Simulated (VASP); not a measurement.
# Na2HgSbBr6: convergence with the SCF threshold and plane-wave cutoff, part 3 of 5

Aim: find how far the SCF threshold and plane-wave cutoff must be pushed for Na2HgSbBr6, and what that costs. The atoms are off their equilibrium sites, so that forces can be compared too. The series runs use PBEsol, on a cell relaxed with PBE. The cell is invented: it takes the structure of a Materials Project entry for Cs2HgSbBr6 (space group 225 there), with some of its atoms replaced by other elements, volume scaled by an estimate. It may not be a known or stable phase.

VASP 6.6.1, plane waves and PAW; the level of theory is named at each step.

So far. Step 4 (SCF threshold: EDIFF = 0.01): The series starts at -2.6371 eV an atom and -0.92 GPa, after 9 cycles in 1.8 min. Step 5 (SCF threshold: EDIFF = 0.001): Against the run before the energy moves by +0.07 meV an atom and the pressure by -0.13 GPa, after 10 cycles in 2.1 min.

### Step 6. SCF threshold: EDIFF = 1E-04

Level of this step: PBEsol; plane waves and PAW (Hg, Sb, Br, Na_pv); invented cell (VASP).

Contents of INCAR:

```
SYSTEM = Na2HgSbBr6
PREC = Accurate
ENCUT = 400
EDIFF = 1E-04
NELM = 100
ISMEAR = -1
SIGMA = 0.05
LREAL = .FALSE.
ALGO = Normal
GGA = PS
NBANDS = 46
LORBIT = 11
LWAVE = .FALSE.
LCHARG = .FALSE.
KPAR = 4
ISIF = 2
```

Contents of POSCAR:

```
Na2HgSbBr6
1.0
    0.0000000000      5.7165653479      5.7165653479
    5.7165653479      0.0000000000      5.7165653479
    5.7165653479      5.7165653479      0.0000000000
Hg Sb Br Na
1 1 6 2
Direct
    0.4972530000      0.5037360000      0.4994920000
    0.0056920000     -0.0070980000      0.0057850000
    0.7514780000      0.2467890000      0.2446980000
    0.2486050000      0.2443130000      0.7547410000
    0.2438450000      0.7513770000      0.7548550000
    0.2457120000      0.7583100000      0.2408920000
    0.7581910000      0.2381250000      0.7566080000
    0.7515100000      0.7516310000      0.2518470000
    0.7543440000      0.7449200000      0.7531220000
    0.2476620000      0.2475840000      0.2519960000
```

Contents of KPOINTS:

```
Automatic mesh
0
Gamma
4 4 4
0 0 0
```

Potentials, in the order of the species: Hg, Sb, Br and Na_pv (PBE family, release 64).

The run is started by

```console
mpirun -np 4 vasp_std
```

The program printed:

```text
[... set-up lines as in an earlier step ...]
 entering main loop
       N       E                     dE             d eps       ncg     rms          rms(c)
[... 9 cycles as in an earlier step ...]
DAV:  10    -0.263855666414E+02    0.81130E-03   -0.72291E-03  3456   0.523E-01    0.124E-01
DAV:  11    -0.263857270168E+02   -0.16038E-03   -0.42219E-03  3648   0.358E-01    0.110E-01
DAV:  12    -0.263856208118E+02    0.10620E-03   -0.62094E-04  3692   0.168E-01    0.551E-02
DAV:  13    -0.263856164082E+02    0.44037E-05   -0.71232E-05  2142   0.385E-02
   1 F= -.26385616E+02 E0= -.26370188E+02  d E =-.308558E-01
```

It took 2.5 min on 4 MPI ranks of AMD EPYC 7R43, shared host; peak memory 2.5 GiB; 9.9 min of CPU time.

OUTCAR, selected parts (step 6):

```text
  Total       -3.0713948     -2.1014261     -3.3258557     -0.0024310     -0.0351051      0.0046534
  in kB      -13.1707563     -9.0113361    -14.2619356     -0.0104245     -0.1505378      0.0199547
  external PRESSURE =     -12.1480093 kB  Pullay stress =       0.0000000 kB

 POSITION                                       TOTAL-FORCE (eV/Angst)
 -----------------------------------------------------------------------------------
      5.73502      5.69796      5.72222        -0.074663      0.158988     -0.047728
      5.70906      0.06561      5.70853         0.048109     -0.468764      0.011895
      2.80962      5.69471      5.70666        -0.124261      0.021115      0.017886
      5.71116      5.73569      2.81780         0.003019     -0.002113     -0.163283
      8.61047      5.70913      5.68925         0.160068      0.023990     -0.013357
      5.71200      2.78170      5.73956         0.005837      0.139354     -0.006936
      5.68646      8.65945      5.69551        -0.006718      0.073516      0.006698
      5.73645      5.73576      8.59280        -0.011854      0.031348      0.200012
      8.56365      8.61753      8.57064         0.006376      0.019471      0.004344
      2.85588      2.85633      2.83111        -0.005913      0.003094     -0.009530
 -----------------------------------------------------------------------------------
    total drift:                               -0.000379     -0.000880      0.000798

  FREE ENERGIE OF THE ION-ELECTRON SYSTEM (eV)
  ---------------------------------------------------
  free  energy   TOTEN  =       -26.3856164082 eV

  energy  without entropy=      -26.3547605656  energy(sigma->0) =      -26.37018849

[... 2 parts as in an earlier step ...]

[... 1 further part left out ...]
[key lines of the parts left out:]
E-fermi :   0.7083
```

Against the run before the energy stays within 0.01 meV an atom; the pressure moves by -0.16 GPa, after 13 cycles in 2.5 min.

### Step 7. SCF threshold: EDIFF = 1E-05

INCAR, as its differences from that of step 6:

```diff
@@ -3,3 +3,3 @@
 ENCUT = 400
-EDIFF = 1E-04
+EDIFF = 1E-05
 NELM = 100
```

POSCAR is that of step 6.

KPOINTS is that of step 6.

The run is started by

```console
mpirun -np 4 vasp_std
```

The program printed:

```text
[... set-up lines as in an earlier step ...]
 entering main loop
       N       E                     dE             d eps       ncg     rms          rms(c)
[... 11 cycles as in an earlier step ...]
DAV:  12    -0.263856209843E+02    0.10603E-03   -0.62266E-04  3932   0.168E-01    0.552E-02
DAV:  13    -0.263856174928E+02    0.34915E-05   -0.80733E-05  3802   0.358E-02
   1 F= -.26385617E+02 E0= -.26370190E+02  d E =-.308558E-01
```

Run time: 2.7 min. Hardware: 4 MPI ranks; peak memory 2.5 GiB; 11 min of CPU time.

From OUTCAR (step 7):

```text
  Total       -3.0855517     -2.1155052     -3.3400157     -0.0024289     -0.0351049      0.0046633
  in kB      -13.2314641     -9.0717101    -14.3226567     -0.0104157     -0.1505370      0.0199973
  external PRESSURE =     -12.2086103 kB  Pullay stress =       0.0000000 kB

 POSITION                                       TOTAL-FORCE (eV/Angst)
 -----------------------------------------------------------------------------------
      5.73502      5.69796      5.72222        -0.074673      0.158974     -0.047735
      5.70906      0.06561      5.70853         0.048140     -0.468916      0.011910
      2.80962      5.69471      5.70666        -0.123386      0.021043      0.017856
      5.71116      5.73569      2.81780         0.003007     -0.002168     -0.162340
      8.61047      5.70913      5.68925         0.159059      0.023941     -0.013318
      5.71200      2.78170      5.73956         0.005839      0.140555     -0.006925
      5.68646      8.65945      5.69551        -0.006682      0.072760      0.006709
      5.73645      5.73576      8.59280        -0.011795      0.031302      0.199010
      8.56365      8.61753      8.57064         0.006392      0.019445      0.004356
      2.85588      2.85633      2.83111        -0.005900      0.003063     -0.009523
 -----------------------------------------------------------------------------------
    total drift:                               -0.000522     -0.000592      0.000690

  FREE ENERGIE OF THE ION-ELECTRON SYSTEM (eV)
  ---------------------------------------------------
  free  energy   TOTEN  =       -26.3856174928 eV

  energy  without entropy=      -26.3547616640  energy(sigma->0) =      -26.37018958

[... 2 parts as in an earlier step ...]

[... 1 further part left out ...]
[key lines of the parts left out:]
E-fermi :   0.7083
```

Against the run before the energy stays within 0.01 meV an atom; the pressure moves by -0.01 GPa, after 13 cycles in 2.7 min.

### Step 8. SCF threshold: EDIFF = 1E-06

INCAR, as its differences from that of step 7:

```diff
@@ -3,3 +3,3 @@
 ENCUT = 400
-EDIFF = 1E-05
+EDIFF = 1E-06
 NELM = 100
```

POSCAR is that of step 7.

KPOINTS is that of step 7.

The run is started by

```console
mpirun -np 4 vasp_std
```

The program printed:

```text
[... set-up lines as in an earlier step ...]
 entering main loop
       N       E                     dE             d eps       ncg     rms          rms(c)
[... 12 cycles as in an earlier step ...]
DAV:  13    -0.263856174932E+02    0.34912E-05   -0.80737E-05  3810   0.358E-02    0.220E-02
DAV:  14    -0.263856160469E+02    0.14463E-05   -0.16107E-05  3568   0.192E-02    0.475E-03
DAV:  15    -0.263856165090E+02   -0.46216E-06   -0.26425E-06  3158   0.706E-03
   1 F= -.26385617E+02 E0= -.26370189E+02  d E =-.308559E-01
```

It took 3 min on 4 MPI ranks; peak memory 2.4 GiB; 12 min of CPU time.

OUTCAR, selected parts (step 8):

```text
  Total       -3.0654350     -2.0953735     -3.3197690     -0.0024457     -0.0351265      0.0046405
  in kB      -13.1451993     -8.9853815    -14.2358344     -0.0104879     -0.1506294      0.0198996
  external PRESSURE =     -12.1221384 kB  Pullay stress =       0.0000000 kB

 POSITION                                       TOTAL-FORCE (eV/Angst)
 -----------------------------------------------------------------------------------
      5.73502      5.69796      5.72222        -0.074659      0.158781     -0.047731
      5.70906      0.06561      5.70853         0.048126     -0.468372      0.011929
      2.80962      5.69471      5.70666        -0.123423      0.021022      0.017873
      5.71116      5.73569      2.81780         0.003020     -0.002168     -0.162395
      8.61047      5.70913      5.68925         0.159115      0.023923     -0.013356
      5.71200      2.78170      5.73956         0.005839      0.140296     -0.006907
      5.68646      8.65945      5.69551        -0.006707      0.072679      0.006712
      5.73645      5.73576      8.59280        -0.011792      0.031330      0.199054
      8.56365      8.61753      8.57064         0.006387      0.019448      0.004351
      2.85588      2.85633      2.83111        -0.005906      0.003061     -0.009529
 -----------------------------------------------------------------------------------
    total drift:                               -0.000467     -0.000619      0.000743

  FREE ENERGIE OF THE ION-ELECTRON SYSTEM (eV)
  ---------------------------------------------------
  free  energy   TOTEN  =       -26.3856165090 eV

  energy  without entropy=      -26.3547606147  energy(sigma->0) =      -26.37018856

[... 2 parts as in an earlier step ...]

[... 1 further part left out ...]
[key lines of the parts left out:]
E-fermi :   0.7081
```

Against the run before the energy stays within 0.01 meV an atom; the pressure moves by +0.01 GPa, after 15 cycles in 3 min.

### Step 9. SCF threshold: EDIFF = 1E-08

INCAR, as its differences from that of step 8:

```diff
@@ -3,3 +3,3 @@
 ENCUT = 400
-EDIFF = 1E-06
+EDIFF = 1E-08
 NELM = 100
```

POSCAR is that of step 8.

KPOINTS is that of step 8.

The run is started by

```console
mpirun -np 4 vasp_std
```

The program printed:

```text
[... set-up lines as in an earlier step ...]
 entering main loop
       N       E                     dE             d eps       ncg     rms          rms(c)
[... 13 cycles as in an earlier step ...]
DAV:  14    -0.263856160471E+02    0.14461E-05   -0.16110E-05  3600   0.192E-02    0.475E-03
DAV:  15    -0.263856165223E+02   -0.47523E-06   -0.27706E-06  3948   0.707E-03    0.429E-03
DAV:  16    -0.263856165831E+02   -0.60792E-07   -0.36089E-07  3678   0.270E-03    0.299E-03
DAV:  17    -0.263856164708E+02    0.11233E-06   -0.20466E-07  3618   0.219E-03    0.165E-03
DAV:  18    -0.263856165017E+02   -0.30889E-07   -0.36924E-08  3264   0.100E-03    0.447E-04
DAV:  19    -0.263856165098E+02   -0.80636E-08   -0.59966E-09  2112   0.420E-04
   1 F= -.26385617E+02 E0= -.26370188E+02  d E =-.308567E-01
```

Wall time 3.8 min (4 MPI ranks); peak memory 2.4 GiB; 15 min of CPU time.

Parts of OUTCAR (step 9):

```text
  Total       -3.0626802     -2.0925415     -3.3170414     -0.0024486     -0.0351308      0.0046403
  in kB      -13.1333864     -8.9732373    -14.2241381     -0.0105000     -0.1506477      0.0198986
  external PRESSURE =     -12.1102539 kB  Pullay stress =       0.0000000 kB

 POSITION                                       TOTAL-FORCE (eV/Angst)
 -----------------------------------------------------------------------------------
      5.73502      5.69796      5.72222        -0.074653      0.158822     -0.047726
      5.70906      0.06561      5.70853         0.048121     -0.468395      0.011923
      2.80962      5.69471      5.70666        -0.123506      0.021012      0.017867
      5.71116      5.73569      2.81780         0.003017     -0.002173     -0.162475
      8.61047      5.70913      5.68925         0.159198      0.023921     -0.013356
      5.71200      2.78170      5.73956         0.005834      0.140253     -0.006913
      5.68646      8.65945      5.69551        -0.006707      0.072745      0.006713
      5.73645      5.73576      8.59280        -0.011788      0.031332      0.199134
      8.56365      8.61753      8.57064         0.006378      0.019417      0.004343
      2.85588      2.85633      2.83111        -0.005896      0.003066     -0.009510
 -----------------------------------------------------------------------------------
    total drift:                               -0.000463     -0.000618      0.000752

  FREE ENERGIE OF THE ION-ELECTRON SYSTEM (eV)
  ---------------------------------------------------
  free  energy   TOTEN  =       -26.3856165098 eV

  energy  without entropy=      -26.3547597781  energy(sigma->0) =      -26.37018814

[... 2 parts as in an earlier step ...]

[... 1 further part left out ...]
[key lines of the parts left out:]
E-fermi :   0.7080
```

Against the run before the energy stays within 0.01 meV an atom and the pressure within 0.01 GPa, after 19 cycles in 3.8 min.

### Step 10. The SCF threshold series as a table

This step: convergence of PBEsol results with the threshold; plane waves and PAW; invented cell (VASP 6.6.1).

Derived from the runs above.

Differences are taken from the run with EDIFF = 1E-08. Results of the series, by row:

```
      setting     status  energy less the reference (meV/atom)  pressure (GPa)  largest force difference (meV/Å)  SCF cycles  wall time (s)
 EDIFF = 0.01  converged                              -0.07191         -0.9224                             14.89           9            106
EDIFF = 0.001  converged                              0.002743          -1.055                              2.11          10            125
EDIFF = 1E-04  converged                              -3.50e-5          -1.215                             0.899          13            149
EDIFF = 1E-05  converged                              -1.44e-4          -1.221                             0.521          13            162
EDIFF = 1E-06  converged                              -4.20e-5          -1.212                             0.083          15            178
EDIFF = 1E-08  converged                                     0          -1.211                                 0          19          229.1
```

### Step 11. Plane-wave cutoff: ENCUT = 160

This step: PBEsol; plane waves and PAW (Hg, Sb, Br, Na_pv); invented cell (VASP 6.6.1).

The basis grows with ENCUT, and energy and stress both move with it.

INCAR, as its differences from that of step 9:

```diff
@@ -2,4 +2,4 @@
 PREC = Accurate
-ENCUT = 400
-EDIFF = 1E-08
+ENCUT = 160
+EDIFF = 1E-06
 NELM = 100
```

POSCAR is that of step 9.

KPOINTS is that of step 9.

The run is started by

```console
mpirun -np 4 vasp_std
```

The program printed:

```text
[... set-up lines as in an earlier step ...]
 entering main loop
       N       E                     dE             d eps       ncg     rms          rms(c)
DAV:   1     0.324096510828E+03    0.32410E+03   -0.17676E+04  3856   0.533E+02
DAV:   2     0.373490655402E+01   -0.32036E+03   -0.31343E+03  4294   0.178E+02
DAV:   3    -0.218919235313E+02   -0.25627E+02   -0.25414E+02  3736   0.523E+01
DAV:   4    -0.222780183642E+02   -0.38609E+00   -0.38504E+00  3984   0.697E+00
DAV:   5    -0.222830184364E+02   -0.50001E-02   -0.49993E-02  3802   0.776E-01    0.175E+01
DAV:   6    -0.201729015088E+02    0.21101E+01   -0.38407E+00  3546   0.142E+01    0.874E+00
DAV:   7    -0.200357997549E+02    0.13710E+00   -0.18457E+00  3708   0.588E+00    0.321E+00
DAV:   8    -0.200025752899E+02    0.33224E-01   -0.19078E-01  3630   0.198E+00    0.568E-01
DAV:   9    -0.199995082852E+02    0.30670E-02   -0.11898E-02  3800   0.473E-01    0.214E-01
DAV:  10    -0.199985756690E+02    0.93262E-03   -0.28140E-03  3558   0.221E-01    0.148E-01
DAV:  11    -0.199985725560E+02    0.31130E-05   -0.15824E-03  3552   0.172E-01    0.376E-02
DAV:  12    -0.199985385551E+02    0.34001E-04   -0.21800E-04  3672   0.625E-02    0.186E-02
DAV:  13    -0.199985394195E+02   -0.86439E-06   -0.65925E-06  3470   0.118E-02
   1 F= -.19998539E+02 E0= -.19983380E+02  d E =-.303195E-01
```

Run time: 40 s. Hardware: 4 MPI ranks; peak memory 0.93 GiB; 2.6 min of CPU time.

From OUTCAR (step 11):

```text
   ENCUT  =  160.0 eV  11.76 Ry    3.43 a.u.   8.34  8.34  8.34*2*pi/ulx,y,z

   NELECT =      73.0000    total number of electrons

 E-fermi :   0.6548

 k-point     1 :       0.0000    0.0000    0.0000
  band No.  band energies     occupation
    ...
     32      -1.3805      2.00000
     33      -1.3469      2.00000
     34      -1.0251      2.00000
     35      -1.0033      2.00000
     36      -0.9994      2.00000
     37       2.0362      0.00000
     38       2.0530      0.00000
     39       2.0948      0.00000
     40       2.2531      0.00000
     41       2.5162      0.00000
    ...

  Total      -81.9386268    -81.0086695    -82.1773569     -0.0036401     -0.0315573      0.0033425
  in kB     -351.3692493   -347.3814063   -352.3929717     -0.0156095     -0.1353239      0.0143334
  external PRESSURE =    -350.3812091 kB  Pullay stress =       0.0000000 kB

 POSITION                                       TOTAL-FORCE (eV/Angst)
 -----------------------------------------------------------------------------------
      5.73502      5.69796      5.72222        -0.069434      0.156107     -0.042598
      5.70906      0.06561      5.70853         0.049201     -0.488099      0.011809
      2.80962      5.69471      5.70666        -0.110395      0.021042      0.018558
      5.71116      5.73569      2.81780         0.003344     -0.001891     -0.149291
      8.61047      5.70913      5.68925         0.137270      0.023330     -0.013952
      5.71200      2.78170      5.73956         0.007061      0.175105     -0.005664
      5.68646      8.65945      5.69551        -0.007342      0.062995      0.006262
      5.73645      5.73576      8.59280        -0.010676      0.031496      0.179882
      8.56365      8.61753      8.57064         0.005106      0.020036      0.004152
      2.85588      2.85633      2.83111        -0.004133     -0.000120     -0.009157
 -----------------------------------------------------------------------------------
    total drift:                               -0.001476     -0.000936      0.001030

  FREE ENERGIE OF THE ION-ELECTRON SYSTEM (eV)
  ---------------------------------------------------
  free  energy   TOTEN  =       -19.9985394195 eV

  energy  without entropy=      -19.9682198997  energy(sigma->0) =      -19.98337966

[... 5 parts as in an earlier step ...]

[... 11 further parts left out ...]
```

Numbers from this step:

```yaml
scf_cycles: 13
free_energy_toten: -20.00 eV
energy_at_zero_smearing: -19.98 eV
fermi_energy: 0.6548 eV
pressure: -35.04 GPa
```

The series starts at -1.9983 eV an atom and -35.04 GPa, after 13 cycles in 40 s.

### Step 12. Plane-wave cutoff: ENCUT = 190

INCAR, as its differences from that of step 11:

```diff
@@ -2,3 +2,3 @@
 PREC = Accurate
-ENCUT = 160
+ENCUT = 190
 EDIFF = 1E-06
```

POSCAR is that of step 11.

KPOINTS is that of step 11.

The run is started by

```console
mpirun -np 4 vasp_std
```

The program printed:

```text
[... set-up lines as in an earlier step ...]
 entering main loop
       N       E                     dE             d eps       ncg     rms          rms(c)
DAV:   1     0.361108000222E+03    0.36111E+03   -0.19030E+04  3680   0.618E+02
DAV:   2     0.453807426313E+01   -0.35657E+03   -0.34847E+03  4256   0.198E+02
DAV:   3    -0.262134803873E+02   -0.30752E+02   -0.30483E+02  3792   0.622E+01
DAV:   4    -0.267558896231E+02   -0.54241E+00   -0.54060E+00  3920   0.936E+00
[...]
DAV:  12    -0.252559081278E+02    0.76355E-04   -0.42998E-04  3728   0.103E-01    0.220E-02
DAV:  13    -0.252559121892E+02   -0.40614E-05   -0.31210E-05  3740   0.231E-02    0.672E-03
DAV:  14    -0.252559125761E+02   -0.38687E-06   -0.19246E-06  2908   0.553E-03
   1 F= -.25255913E+02 E0= -.25240619E+02  d E =-.305868E-01
```

Wall time 48 s (4 MPI ranks); peak memory 0.99 GiB.

From OUTCAR (step 12):

```text
  Total      -27.7130221    -26.7324670    -27.9696283     -0.0044991     -0.0333344      0.0037603
  in kB     -118.8389915   -114.6341746   -119.9393704     -0.0192929     -0.1429446      0.0161250
  external PRESSURE =    -117.8041788 kB  Pullay stress =       0.0000000 kB

 POSITION                                       TOTAL-FORCE (eV/Angst)
 -----------------------------------------------------------------------------------
      5.73502      5.69796      5.72222        -0.072047      0.158301     -0.045524
      5.70906      0.06561      5.70853         0.048196     -0.470396      0.011783
      2.80962      5.69471      5.70666        -0.135263      0.021766      0.018792
      5.71116      5.73569      2.81780         0.003519     -0.003653     -0.173482
      8.61047      5.70913      5.68925         0.166803      0.023867     -0.013957
      5.71200      2.78170      5.73956         0.006705      0.132905     -0.007991
      5.68646      8.65945      5.69551        -0.006728      0.085539      0.007215
      5.73645      5.73576      8.59280        -0.012228      0.031749      0.206501
      8.56365      8.61753      8.57064         0.006217      0.017979      0.005263
      2.85588      2.85633      2.83111        -0.005175      0.001942     -0.008600
 -----------------------------------------------------------------------------------
    total drift:                               -0.001589     -0.001005      0.001260

  FREE ENERGIE OF THE ION-ELECTRON SYSTEM (eV)
  ---------------------------------------------------
  free  energy   TOTEN  =       -25.2559125761 eV

  energy  without entropy=      -25.2253257462  energy(sigma->0) =      -25.24061916

[... 1 part as in an earlier step ...]

[... 2 further parts left out ...]
[key lines of the parts left out:]
E-fermi :   0.6973
```

Against the run before the energy moves by -525.72 meV an atom and the pressure by +23.26 GPa, after 14 cycles in 48 s.

[end of part 3 of 5]

[Lines on the potential files, build, host, timing and source positions are cut from VASP's logs without a mark.]

[Logs are printed without paths, hosts, clocks, repeated set-up lines and the standing remarks that a program may print on its own settings, such as how far it seeks lower states.]

[Hosts, paths, dates, database ids (printed as entryN), source tags and the programs' standing remarks are cut or masked in the printed files.]

[A measured line is paired with the nearest computed mode of its activity, which favours agreement.]

[In band tables of VASP the shares of atoms and orbitals are scaled to a sum of 1 inside the atoms' spheres.]
